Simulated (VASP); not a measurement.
**From an unnamed-code input to VASP: BaAlGeH (strained database structure)**

Unnamed-code input

```yaml
crystal:
  lattice:
    - [4.2013129128, 0.0, 0.0]
    - [-2.1006564564, 3.6384437117, 0.0]
    - [0.0, 0.0, 5.0846314663]
  atoms:
    - { symbol: Ba, position: [0.3333333333, 0.6666666667, 0.0990462771] }
    - { symbol: Al, position: [0.0, 0.0, 0.6386042297] }
    - { symbol: Ge, position: [0.6666666667, 0.3333333333, 0.5546336134] }
    - { symbol: H, position: [0.0, 0.0, 0.97371688] }
kpoints:
  mp_grid: { grid: [12, 12, 6] }
  band_path:
    path:
      - [0.0, 0.0, 0.0]
      - [0.5, 0.0, 0.0]
      - [0.3333333333, 0.3333333333, 0.0]
      - [0.0, 0.0, 0.5]
      - [0.5, 0.0, 0.5]
      - [0.3333333333, 0.3333333333, 0.5]
      - [0.0, 0.4166666667, -0.1666666667]
      - [-0.026042, 0.013021, -0.5]
      - [0.0, 0.447917, -0.166667]
    npoints: 1
hamiltonian:
  xc: pbe
scf:
  occupations: { method: fermi_dirac, width: 0.02 }
  n_extra_bands: 5
output:
  forces: true
  stress: true
  eigenvalues: true
```

Write VASP inputs for this cell and level of theory.



INCAR

```
PREC = Accurate
LCHARG = .TRUE.
IBRION = -1
NSW = 0
ISIF = 2
NELM = 120
ISMEAR = -1
EDIFF = 1E-7
LASPH = .TRUE.
SIGMA = 0.02
LELF = .TRUE.
LWAVE = .FALSE.
ENCUT = 520
NBANDS = 22
GGA = PE
LREAL = .FALSE.
```

KPOINTS

```
KPOINTS created by Atomic Simulation Environment
0
Gamma
12 12 6
0 0 0
```

KPOINTS_OPT

```
special points
9
Reciprocal
0.0000000000 0.0000000000 0.0000000000 1
0.5000000000 0.0000000000 0.0000000000 1
0.3333333333 0.3333333333 0.0000000000 1
0.0000000000 0.0000000000 0.5000000000 1
0.5000000000 0.0000000000 0.5000000000 1
0.3333333333 0.3333333333 0.5000000000 1
0.0000000000 0.4166666667 -0.1666666667 1
-0.0260420000 0.0130210000 -0.5000000000 1
0.0000000000 0.4479170000 -0.1666670000 1
```

POSCAR

```
Ba Al Ge H
 1.0000000000000000
     4.2013129127812956    0.0000000000000000    0.0000000000000000
    -2.1006564563906478    3.6384437117161981    0.0000000000000000
     0.0000000000000000    0.0000000000000000    5.0846314663000003
 Ba  Al  Ge  H
   1   1   1   1
Cartesian
 -0.0000000000000003  2.4256291411441318  0.5036138171625477
 -0.0000000000000000  0.0000000000000000  3.2470671606416381
  2.1006564563906478  1.2128145705720657  2.8201075227577563
  0.0000000000000000  0.0000000000000000  4.9509914872137877
```

VASP ran with the recommended PBE PAW datasets (28 valence electrons in the cell). Other inputs would serve too.

```tsv
	unnamed code	VASP
gap between bands v and c	0.82 eV	0.79 eV
least direct gap	1.34 eV	1.37 eV
pressure	7.0 GPa	7.5 GPa
largest force	0.14 eV/Å	0.12 eV/Å
```

The two codes use different PAW datasets and cutoffs. VASP's cell holds 28 valence electrons and the unnamed code's 28. The unnamed code's stress includes a Pulay correction; VASP's doesn't.

Time and hardware: the PBE single point behind this (4 atoms in its input) took 1.9 min of wall time on one MPI rank of Intel Xeon Platinum 8488C. Launch command: `mpirun -np 1 vasp_std`. The host was shared with other jobs, which can slow a run.
